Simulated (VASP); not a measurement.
Here is a VASP 6.6.1 calculation.

The input INCAR:

```
PREC = Accurate
ENCUT = 520
EDIFF = 1E-6
ISMEAR = -1
SIGMA = 0.01
LREAL = Auto
LASPH = True
NELM = 100
ALGO = Fast
ISIF = 2
LWAVE = False
LCHARG = True
GGA = PE
LELF = True
LVHAR = True
NBANDS = 152
NELECT = 258.0
```

The input KPOINTS:

```
Automatic mesh
0
Gamma
  3 3 3
```

The input POSCAR:

```
Sc7SnF24
1.0
   -5.2444407498     -3.0278792786      4.7030700000
    5.2444407498     -3.0278792786      4.7030700000
    0.0000000000      6.0557585572      4.7030700000
Sn Sc F
1 7 24
Direct
    0.5000000000      0.5000000000      0.5000000000
    0.0000000000      0.0000000000      0.5000000000
    0.0000000000      0.5000000000      0.0000000000
    0.5000000000      0.0000000000      0.0000000000
    0.0000000000      0.0000000000      0.0000000000
    0.5000000000      0.5000000000      0.0000000000
    0.5000000000      0.0000000000      0.5000000000
    0.0000000000      0.5000000000      0.5000000000
    0.4328604676      0.2570437662      0.5651480851
    0.9380506951      0.7476908192      0.5578786533
    0.9396142448      0.2511361387      0.0597953795
    0.4427051792      0.7469049016      0.0635802757
    0.5651480851      0.4328604676      0.2570437662
    0.0597953795      0.9396142448      0.2511361387
    0.0635802757      0.4427051792      0.7469049016
    0.5578786533      0.9380506951      0.7476908192
    0.2570437662      0.5651480851      0.4328604676
    0.7469049016      0.0635802757      0.4427051792
    0.7476908192      0.5578786533      0.9380506951
    0.2511361387      0.0597953795      0.9396142448
    0.5671395324      0.7429562338      0.4348519149
    0.0619493049      0.2523091808      0.4421213467
    0.0603857552      0.7488638613      0.9402046205
    0.5572948208      0.2530950984      0.9364197243
    0.4348519149      0.5671395324      0.7429562338
    0.9402046205      0.0603857552      0.7488638613
    0.9364197243      0.5572948208      0.2530950984
    0.4421213467      0.0619493049      0.2523091808
    0.7429562338      0.4348519149      0.5671395324
    0.2530950984      0.9364197243      0.5572948208
    0.2523091808      0.4421213467      0.0619493049
    0.7488638613      0.9402046205      0.0603857552
```

Potentials or basis: VASP PAW PBE potentials, release 64 (Sn_d, Sc_sv, F).

Run with:

```sh
$ cat potpaw_PBE.64/Sn_d/POTCAR potpaw_PBE.64/Sc_sv/POTCAR potpaw_PBE.64/F/POTCAR > POTCAR
$ mpirun -np 1 vasp_std > vasp.out
```

Question: Predict the largest force.

Answer: 0.095 eV/Å.

Question: Predict the band gap on the k mesh.

Answer: 4.78 eV, indirect (least direct gap 4.80 eV).

Forces in eV/Å, atoms in the order of the input:
```
Sn   0.000  0.000  0.000
Sc   0.000  0.000  0.000
Sc   0.000  0.000  0.000
Sc   0.000  0.000  0.000
Sc   0.000  0.000  0.000
Sc   0.000  0.000  0.000
Sc   0.000  0.000  0.000
Sc   0.000  0.000  0.000
F   -0.012  0.083 -0.044
F    0.056  0.018  0.035
F    0.008  0.034 -0.007
F    0.055  0.023  0.035
F   -0.066 -0.052 -0.044
F   -0.034 -0.010 -0.007
F   -0.048  0.036  0.035
F   -0.043  0.040  0.035
F    0.078 -0.031 -0.044
F   -0.007 -0.059  0.035
F   -0.013 -0.058  0.035
F    0.025 -0.024 -0.007
F    0.012 -0.083  0.044
F   -0.056 -0.018 -0.035
F   -0.008 -0.034  0.007
F   -0.055 -0.023 -0.035
F    0.066  0.052  0.044
F    0.034  0.010  0.007
F    0.048 -0.036 -0.035
F    0.043 -0.040 -0.035
F   -0.078  0.031  0.044
F    0.007  0.059 -0.035
F    0.013  0.058 -0.035
F   -0.025  0.024  0.007
```

Caveat: the cell carries a net charge on a neutralising background, which shifts energy and pressure; the cell is charged against a uniform background, so pressure and absolute levels hang on convention; spin-orbit coupling is left out, which moves the levels of the heavy elements. PBE gaps usually lie below the measured ones, often by a third to a half.

The PBE single point behind this (32 atoms in its input) took 6.8 min on one MPI rank of Intel Xeon 6975P-C (Granite Rapids). The host was shared with other jobs.
